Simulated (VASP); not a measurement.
# A vacancy on the Sb site in Ge2Sb2Te5, part 2 of 9

Wanted: what a vacancy on the Sb site costs in Ge2Sb2Te5 and how the lattice relaxes round it. The start is a computed cell from the Materials Project.

VASP 6.6.1, plane waves and PAW; the level of theory is named at each step.

So far. Step 2 (The host at zero pressure): The run ended after 30 ionic steps, 0.040 eV below its first step, once forces and stress met EDIFFG = -0.03. The relaxed cell has a = 4.297, c = 17.487 Å (conventional setting).

### 3. The host's dielectric tensor, for the charge correction

Level of this step: PBE; plane waves and PAW (Te, Sb, Ge) (VASP).

Charged cells interact with their images through the host's screening, so the correction needs its dielectric constant.

The input, INCAR:

```
SYSTEM = Ge2Sb2Te5
PREC = Accurate
ENCUT = 300
EDIFF = 1E-08
NELM = 120
ISMEAR = 0
SIGMA = 0.05
LREAL = .FALSE.
ALGO = Normal
GGA = PE
NBANDS = 33
LWAVE = .FALSE.
LCHARG = .FALSE.
KPAR = 4
LASPH = .TRUE.
LEPSILON = .TRUE.
IBRION = 8
NSW = 1
```

The input, POSCAR:

```
Ge2Sb2Te5
1.0
    4.2967384908      0.0000000000      0.0000000000
   -2.1483692454      3.7210846865      0.0000000000
    0.0000000000      0.0000000000     17.4865060349
Te Sb Ge
5 2 2
Direct
    0.6666666667      0.3333333333      0.4076246142
    0.3333333333      0.6666666667      0.5923753858
    0.3333333333      0.6666666667      0.1946517631
    0.6666666667      0.3333333333      0.8053482369
    0.0000000000      0.0000000000      0.0000000000
    0.0000000000      0.0000000000      0.3115671255
    0.0000000000      0.0000000000      0.6884328745
    0.6666666667      0.3333333333      0.0997400275
    0.3333333333      0.6666666667      0.9002599725
```

The input, KPOINTS:

```
Automatic mesh
0
Gamma
6 6 2
0 0 0
```

Potentials, in the order of the species: Te, Sb and Ge (PBE family, release 64).

On the command line:

```sh
mpirun -np 4 vasp_std
```

The log of the run:

```text
[banner, memory and clock lines left out]
running    4 mpi-ranks, on    1 nodes
 distrk:  each k-point on    1 cores,    4 groups
 distr:  one band on    1 cores,    1 groups

 POSCAR found type information on POSCAR TeSbGe
 POSCAR found :  3 types and       9 ions
 LDA part: xc-table for (Slater+PW92), standard interpolation
 POSCAR, INCAR and KPOINTS ok, starting setup
 FFT: planning ... GRIDC
 FFT: planning ... GRID_SOFT
 FFT: planning ... GRID
 WAVECAR not read
 entering main loop
       N       E                     dE             d eps       ncg     rms          rms(c)
DAV:   1     0.158217140805E+03    0.15822E+03   -0.12149E+04   924   0.739E+02
DAV:   2    -0.201373409839E+02   -0.17835E+03   -0.16935E+03  1169   0.146E+02
DAV:   3    -0.338744829659E+02   -0.13737E+02   -0.13422E+02  1149   0.423E+01
DAV:   4    -0.342341208292E+02   -0.35964E+00   -0.35707E+00  1280   0.745E+00
DAV:   5    -0.342402530084E+02   -0.61322E-02   -0.61260E-02  1141   0.977E-01    0.104E+01
DAV:   6    -0.340016017395E+02    0.23865E+00   -0.32304E-01  1307   0.486E+00    0.657E+00
DAV:   7    -0.341802331505E+02   -0.17863E+00   -0.35747E-01  1186   0.561E+00    0.304E+00
DAV:   8    -0.339967840363E+02    0.18345E+00   -0.18361E-01  1196   0.468E+00    0.580E-01
DAV:   9    -0.339973580366E+02   -0.57400E-03   -0.89036E-02  1057   0.125E+00    0.592E-01
DAV:  10    -0.339975679644E+02   -0.20993E-03   -0.75224E-03  1204   0.334E-01    0.483E-01
DAV:  11    -0.339973682614E+02    0.19970E-03   -0.40157E-04  1135   0.883E-02    0.410E-01
DAV:  12    -0.339973698873E+02   -0.16259E-05   -0.20577E-03  1249   0.171E-01    0.242E-01
DAV:  13    -0.339973568810E+02    0.13006E-04   -0.39780E-04  1025   0.770E-02    0.194E-01
DAV:  14    -0.339973540264E+02    0.28546E-05   -0.20002E-05  1272   0.171E-02    0.182E-01
DAV:  15    -0.339973478671E+02    0.61593E-05   -0.46107E-06  1288   0.876E-03    0.165E-01
DAV:  16    -0.339973011527E+02    0.46714E-04   -0.13749E-04  1006   0.388E-02    0.528E-02
DAV:  17    -0.339973029560E+02   -0.18033E-05   -0.17957E-05   998   0.157E-02    0.523E-02
DAV:  18    -0.339973019675E+02    0.98845E-06   -0.11292E-06  1301   0.394E-03    0.476E-02
DAV:  19    -0.339972986833E+02    0.32843E-05   -0.61923E-06  1203   0.941E-03    0.324E-02
DAV:  20    -0.339972982662E+02    0.41705E-06   -0.86314E-06  1143   0.101E-02    0.823E-03
DAV:  21    -0.339972986641E+02   -0.39791E-06   -0.15463E-06  1116   0.435E-03    0.825E-03
DAV:  22    -0.339972986574E+02    0.66877E-08   -0.47577E-08   942   0.962E-04
   1 F= -.33997299E+02 E0= -.33997299E+02  d E =-.265951E-14
 Linear response reoptimize wavefunctions to high precision
DAV:   1    -0.339972985876E+02    0.69895E-07   -0.37145E-08  1049   0.674E-04
DAV:   2    -0.339972985881E+02   -0.51364E-09   -0.46332E-09   606   0.251E-04
DAV:   3    -0.339972985880E+02    0.21146E-10   -0.27458E-10   504   0.788E-05
 Linear response G [H, r] |phi>, progress :
  Direction:   1
       N       E                     dE             d eps       ncg     rms
RMM:   1    -0.239785843868E+03   -0.23979E+03    0.77278E+02  2359   0.849E+01
RMM:   2    -0.205804955998E+03    0.33981E+02   -0.44879E+01  1518   0.253E+01
RMM:   3    -0.206430875956E+03   -0.62592E+00   -0.12032E+00  1567   0.451E+00
RMM:   4    -0.206442553516E+03   -0.11678E-01   -0.73949E-02  1618   0.818E-01
RMM:   5    -0.206441701919E+03    0.85160E-03   -0.11660E-02  1649   0.193E-01
RMM:   6    -0.206441197589E+03    0.50433E-03   -0.28949E-03  1708   0.495E-02
RMM:   7    -0.206441012582E+03    0.18501E-03   -0.17976E-03  1771   0.156E-02
RMM:   8    -0.206440955293E+03    0.57288E-04    0.38327E-03  1830   0.716E-03
RMM:   9    -0.206440938689E+03    0.16604E-04    0.28895E-03  1888   0.515E-03
RMM:  10    -0.206440931084E+03    0.76053E-05    0.24301E-03  1801   0.463E-03
RMM:  11    -0.206440928792E+03    0.22921E-05    0.25582E-03  1620   0.450E-03
RMM:  12    -0.206440919860E+03    0.89318E-05    0.24203E-03  1445   0.447E-03
RMM:  13    -0.206440921701E+03   -0.18410E-05    0.29406E-03  1392   0.447E-03
 Linear response G [H, r] |phi>, progress :
  Direction:   2
       N       E                     dE             d eps       ncg     rms
RMM:   1    -0.263470711193E+03   -0.26347E+03    0.66566E+02  2343   0.858E+01
RMM:   2    -0.232870887952E+03    0.30600E+02   -0.46835E+01  1506   0.259E+01
RMM:   3    -0.233768014725E+03   -0.89713E+00   -0.13661E+00  1556   0.454E+00
RMM:   4    -0.233793116229E+03   -0.25102E-01   -0.87343E-02  1620   0.823E-01
RMM:   5    -0.233792010026E+03    0.11062E-02   -0.13811E-02  1639   0.189E-01
RMM:   6    -0.233791373289E+03    0.63674E-03   -0.33471E-03  1709   0.493E-02
RMM:   7    -0.233791151676E+03    0.22161E-03   -0.16656E-03  1791   0.168E-02
RMM:   8    -0.233791037504E+03    0.11417E-03    0.44376E-03  1843   0.901E-03
RMM:   9    -0.233791048552E+03   -0.11048E-04    0.46339E-03  1924   0.717E-03
RMM:  10    -0.233791031347E+03    0.17206E-04    0.51545E-03  1837   0.667E-03
RMM:  11    -0.233791026152E+03    0.51950E-05    0.47280E-03  1664   0.658E-03
RMM:  12    -0.233791020109E+03    0.60425E-05    0.50786E-03  1482   0.654E-03
 Linear response G [H, r] |phi>, progress :
  Direction:   3
       N       E                     dE             d eps       ncg     rms
RMM:   1    -0.278652649926E+03   -0.27865E+03    0.62541E+02  2330   0.873E+01
RMM:   2    -0.223111661491E+03    0.55541E+02   -0.53565E+01  1520   0.265E+01
RMM:   3    -0.223666070570E+03   -0.55441E+00   -0.15857E+00  1559   0.489E+00
RMM:   4    -0.223678969583E+03   -0.12899E-01   -0.66788E-02  1598   0.879E-01
RMM:   5    -0.223679667585E+03   -0.69800E-03   -0.54173E-03  1633   0.212E-01
RMM:   6    -0.223679647572E+03    0.20014E-04   -0.62480E-04  1682   0.548E-02
RMM:   7    -0.223679660442E+03   -0.12870E-04   -0.82516E-04  1733   0.170E-02
RMM:   8    -0.223679636149E+03    0.24293E-04   -0.21427E-03  1746   0.722E-03
RMM:   9    -0.223679642682E+03   -0.65321E-05   -0.39593E-04  1793   0.466E-03
RMM:  10    -0.223679640568E+03    0.21137E-05   -0.11804E-04  1693   0.393E-03
RMM:  11    -0.223679642736E+03   -0.21678E-05    0.38575E-05  1525   0.375E-03
RMM:  12    -0.223679642049E+03    0.68698E-06   -0.97971E-05  1332   0.370E-03
RMM:  13    -0.223679642999E+03   -0.95009E-06    0.16668E-04  1285   0.369E-03
 Linear response to external field (no local field effect), progress :
  Direction:   1
       N       E                     dE             d eps       ncg     rms          rms(c)
RMM:   1    -0.329806693249E+02   -0.32981E+02   -0.25432E+02  1847   0.758E+00
RMM:   2    -0.349798387717E+02   -0.19992E+01   -0.51140E-01  1503   0.172E+00
[...]
RMM:   6    -0.448366020360E-01    0.30052E-05   -0.19444E-07  2914   0.149E-03    0.236E-04
RMM:   7    -0.448376050021E-01   -0.10030E-05   -0.99922E-08  3113   0.269E-04    0.156E-04
RMM:   8    -0.448378249494E-01   -0.21995E-06   -0.27143E-08  3098   0.894E-05    0.103E-04
RMM:   9    -0.448379627832E-01   -0.13783E-06   -0.76892E-09  3004   0.798E-05    0.133E-05
RMM:  10    -0.448379601409E-01    0.26423E-08    0.67978E-09  3206   0.213E-05    0.747E-06
 first order change of Fermi-energy   0.24469E-04
 force on displaced ion       5 direction 1 :  -2.509   0.000  -0.000
 Born effective charge ion    5 direction 1 :  -7.835   0.000   0.000
 Linear response progress:
  Degree of freedom:   6/ 10
       N       E                     dE             d eps       ncg     rms          rms(c)
RMM:   1    -0.684922752820E-01   -0.68492E-01    0.58440E-02  2058   0.701E-01
RMM:   2    -0.673776400529E-01    0.11146E-02   -0.25700E-03  1498   0.185E-01    0.626E-02
RMM:   3    -0.672331004295E-01    0.14454E-03   -0.43669E-04  1577   0.512E-02    0.550E-02
RMM:   4    -0.671756111277E-01    0.57489E-04   -0.43619E-05  1459   0.165E-02    0.288E-02
RMM:   5    -0.671564931661E-01    0.19118E-04   -0.49661E-06  1551   0.892E-03    0.737E-03
RMM:   6    -0.671541247096E-01    0.23685E-05   -0.34957E-07  1567   0.281E-03    0.181E-03
RMM:   7    -0.671561233042E-01   -0.19986E-05   -0.94510E-08  1611   0.850E-04    0.977E-04
RMM:   8    -0.671575242274E-01   -0.14009E-05   -0.15072E-07  1559   0.435E-04    0.186E-04
RMM:   9    -0.671575161931E-01    0.80343E-08    0.54811E-08  1665   0.108E-04    0.904E-05
 first order change of Fermi-energy   0.11332E-04
 force on displaced ion       5 direction 3 :  -0.000   0.000  -4.287
 Born effective charge ion    5 direction 3 :   0.000  -0.000  -3.273
 Linear response progress:
  Degree of freedom:   7/ 10
       N       E                     dE             d eps       ncg     rms          rms(c)
RMM:   1    -0.235246288292E-01   -0.23525E-01    0.19611E-02  4937   0.757E-01
RMM:   2    -0.223418316155E-01    0.11828E-02   -0.18773E-03  4158   0.164E-01    0.677E-02
RMM:   3    -0.221766320707E-01    0.16520E-03   -0.84692E-05  4380   0.357E-02    0.390E-02
RMM:   4    -0.220144827042E-01    0.16215E-03   -0.49779E-05  4192   0.238E-02    0.603E-03
RMM:   5    -0.220076806483E-01    0.68021E-05   -0.12557E-06  4575   0.556E-03    0.216E-03
RMM:   6    -0.220124218255E-01   -0.47412E-05   -0.26497E-07  4214   0.212E-03    0.612E-04
RMM:   7    -0.220138229366E-01   -0.14011E-05    0.12946E-07  4759   0.548E-04    0.239E-04
RMM:   8    -0.220136984099E-01    0.12453E-06    0.26267E-08  4573   0.238E-04    0.475E-05
RMM:   9    -0.220136868836E-01    0.11526E-07    0.93943E-08  4923   0.589E-05    0.227E-05
RMM:  10    -0.220137025677E-01   -0.15684E-07    0.51688E-08  4702   0.248E-05    0.137E-05
RMM:  11    -0.220137134225E-01   -0.10855E-07    0.22181E-08  4807   0.167E-05    0.508E-06
RMM:  12    -0.220137162301E-01   -0.28075E-08    0.11120E-09  4737   0.103E-05    0.191E-06
 first order change of Fermi-energy  -0.11418E-04
 force on displaced ion       6 direction 1 :  -2.305  -0.001   0.000
 Born effective charge ion    6 direction 1 :   8.571  -0.001   0.000
 Linear response progress:
  Degree of freedom:   8/ 10
       N       E                     dE             d eps       ncg     rms          rms(c)
RMM:   1    -0.376968929830E-01   -0.37697E-01    0.44711E-02  1708   0.786E-01
RMM:   2    -0.368267330895E-01    0.87016E-03   -0.24032E-03  1458   0.182E-01    0.121E-01
RMM:   3    -0.364584372582E-01    0.36830E-03   -0.88164E-04  1573   0.685E-02    0.107E-01
RMM:   4    -0.361790113426E-01    0.27943E-03   -0.15095E-04  1484   0.306E-02    0.672E-02
RMM:   5    -0.360419226874E-01    0.13709E-03   -0.18796E-05  1554   0.207E-02    0.220E-02
RMM:   6    -0.360103544209E-01    0.31568E-04    0.16631E-06  1564   0.860E-03    0.709E-03
RMM:   7    -0.360113135603E-01   -0.95914E-06    0.39709E-07  1552   0.238E-03    0.503E-03
RMM:   8    -0.360163409504E-01   -0.50274E-05   -0.29522E-06  1485   0.247E-03    0.908E-04
RMM:   9    -0.360160845939E-01    0.25636E-06    0.22284E-07  1611   0.492E-04    0.273E-04
RMM:  10    -0.360155573340E-01    0.52726E-06    0.32196E-07  1584   0.296E-04    0.122E-04
RMM:  11    -0.360155186715E-01    0.38662E-07    0.85642E-08  1583   0.184E-04    0.358E-05
RMM:  12    -0.360155557478E-01   -0.37076E-07    0.10869E-07  1649   0.589E-05    0.131E-05
RMM:  13    -0.360155824099E-01   -0.26662E-07    0.88862E-08  1674   0.198E-05    0.434E-06
RMM:  14    -0.360155885608E-01   -0.61508E-08    0.13450E-07  1624   0.111E-05    0.157E-06
RMM:  15    -0.360155937935E-01   -0.52327E-08    0.10932E-07  1486   0.837E-06    0.476E-07
RMM:  16    -0.360155929448E-01    0.84866E-09    0.10803E-07  1113   0.687E-06    0.247E-07
RMM:  17    -0.360155926623E-01    0.28253E-09    0.11331E-07   942   0.676E-06    0.788E-08
 first order change of Fermi-energy  -0.12630E+00
 force on displaced ion       6 direction 3 :   0.000   0.000  -7.612
 Born effective charge ion    6 direction 3 :   0.000   0.000   3.047
 Linear response progress:
  Degree of freedom:   9/ 10
       N       E                     dE             d eps       ncg     rms          rms(c)
RMM:   1    -0.207176677584E-01   -0.20718E-01    0.17395E-02  5616   0.505E-01
RMM:   2    -0.195334218140E-01    0.11842E-02   -0.15860E-03  4224   0.133E-01    0.615E-02
RMM:   3    -0.194215177628E-01    0.11190E-03   -0.80126E-05  4481   0.265E-02    0.350E-02
RMM:   4    -0.193194080387E-01    0.10211E-03   -0.27557E-05  4382   0.170E-02    0.459E-03
RMM:   5    -0.193217522327E-01   -0.23442E-05   -0.13016E-06  4632   0.383E-03    0.136E-03
RMM:   6    -0.193307006912E-01   -0.89485E-05   -0.25965E-07  4296   0.156E-03    0.318E-04
RMM:   7    -0.193302155969E-01    0.48509E-06   -0.71965E-08  4801   0.348E-04    0.131E-04
RMM:   8    -0.193299874008E-01    0.22820E-06   -0.18414E-08  4678   0.106E-04    0.768E-05
RMM:   9    -0.193298730015E-01    0.11440E-06   -0.54832E-09  4680   0.773E-05    0.179E-05
RMM:  10    -0.193298981442E-01   -0.25143E-07    0.60445E-09  4915   0.240E-05    0.102E-05
RMM:  11    -0.193299209267E-01   -0.22783E-07    0.13043E-09  4844   0.135E-05    0.421E-06
RMM:  12    -0.193299132416E-01    0.76851E-08    0.10505E-09  4754   0.119E-05    0.896E-07
 first order change of Fermi-energy  -0.41312E-05
 force on displaced ion       8 direction 1 :  -1.329  -0.001   0.000
 Born effective charge ion    8 direction 1 :   8.177   0.001  -0.000
 Linear response progress:
  Degree of freedom:  10/ 10
       N       E                     dE             d eps       ncg     rms          rms(c)
RMM:   1    -0.299640770918E-01   -0.29964E-01    0.28902E-02  2111   0.517E-01
RMM:   2    -0.288673568901E-01    0.10967E-02   -0.16465E-03  1481   0.138E-01    0.956E-02
RMM:   3    -0.285194247644E-01    0.34793E-03   -0.69398E-04  1637   0.547E-02    0.970E-02
RMM:   4    -0.284499948235E-01    0.69430E-04   -0.12760E-04  1469   0.217E-02    0.592E-02
RMM:   5    -0.284187724131E-01    0.31222E-04   -0.26192E-05  1544   0.138E-02    0.268E-02
RMM:   6    -0.283948913572E-01    0.23881E-04   -0.38609E-05  1591   0.874E-03    0.545E-03
RMM:   7    -0.283933667403E-01    0.15246E-05   -0.46724E-06  1540   0.224E-03    0.268E-03
RMM:   8    -0.283953247740E-01   -0.19580E-05    0.76031E-07  1594   0.113E-03    0.107E-03
RMM:   9    -0.283961215633E-01   -0.79679E-06    0.70630E-07  1576   0.560E-04    0.153E-04
RMM:  10    -0.283957690873E-01    0.35248E-06   -0.53617E-08  1624   0.182E-04    0.578E-05
RMM:  11    -0.283957074938E-01    0.61593E-07   -0.14246E-07  1604   0.949E-05    0.186E-05
RMM:  12    -0.283957706404E-01   -0.63147E-07   -0.91077E-08  1689   0.290E-05    0.591E-06
RMM:  13    -0.283957805892E-01   -0.99488E-08   -0.52312E-08  1659   0.125E-05    0.226E-06
 first order change of Fermi-energy   0.22571E+00
 force on displaced ion       8 direction 3 :  -0.000   0.000  -4.562
 Born effective charge ion    8 direction 3 :   0.000  -0.000   3.279
 Born effective charges drift removed
 Linear response finished
```

It took 7 min on 4 MPI ranks of Intel Xeon 6975P-C (Granite Rapids), shared host; peak memory 2.6 GiB; 28 min of CPU time.

(Continued in part 3 of 9.)

[Lines on the potential files, build, host, timing and source positions are cut from VASP's logs without a mark.]

[Logs are printed without paths, hosts, clocks, repeated set-up lines and the standing remarks that a program may print on its own settings, such as how far it seeks lower states.]

[Hosts, paths, dates, database ids (printed as entryN), source tags and the programs' standing remarks are cut or masked in the printed files.]

[In band tables of VASP the shares of atoms and orbitals are scaled to a sum of 1 inside the atoms' spheres.]

[Runs that stopped without an error message from VASP are left out.]
